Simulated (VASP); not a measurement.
Tl (hcp): the bulk modulus from VASP (plane waves, PAW) at several levels of theory. Static lattice, no spin-orbit coupling (which can matter for a metal as heavy as Tl), third-order Birch-Murnaghan fit over five volumes.

```
level        bulk modulus (GPa)  error against measurement
-----------  ------------------  -------------------------
LDA                        40.9                     +9.1 %
PBE                        26.5                    -29.2 %
PBEsol                     35.4                     -5.3 %
PW91                       27.6                    -26.2 %
optB86b-vdW                32.8                    -12.5 %
SCAN                       31.9                    -14.8 %
r2SCAN                     32.0                    -14.6 %
```

Measured: 37.4 GPa at 0 K (as given by K. Lejaeghere et al., Critical reviews in solid state and materials sciences/CRC critical reviews in solid state and materials sciences (2013), arXiv:1204.2733; extrapolated to 0 K and zero-point effects removed (source: thermally corrected experimental values)).

The cell of the LDA run:

```
CELL_PARAMETERS angstrom
      1.72719    -2.99157     0.00000
      1.72719     2.99157     0.00000
      0.00000     0.00000     5.31769
ATOMIC_POSITIONS crystal
  Tl 0.33333 0.66667 0.25000
  Tl 0.66667 0.33333 0.75000
```

Only levels that ran to the end are used. Left out are those held back, those with too coarse a band path, GW runs whose mesh misses a band edge, hybrids' fits of cells that aren't cubic and levels without matching references; a question may draw on a part of the rest.

The solid is elemental Tl in the hcp structure.
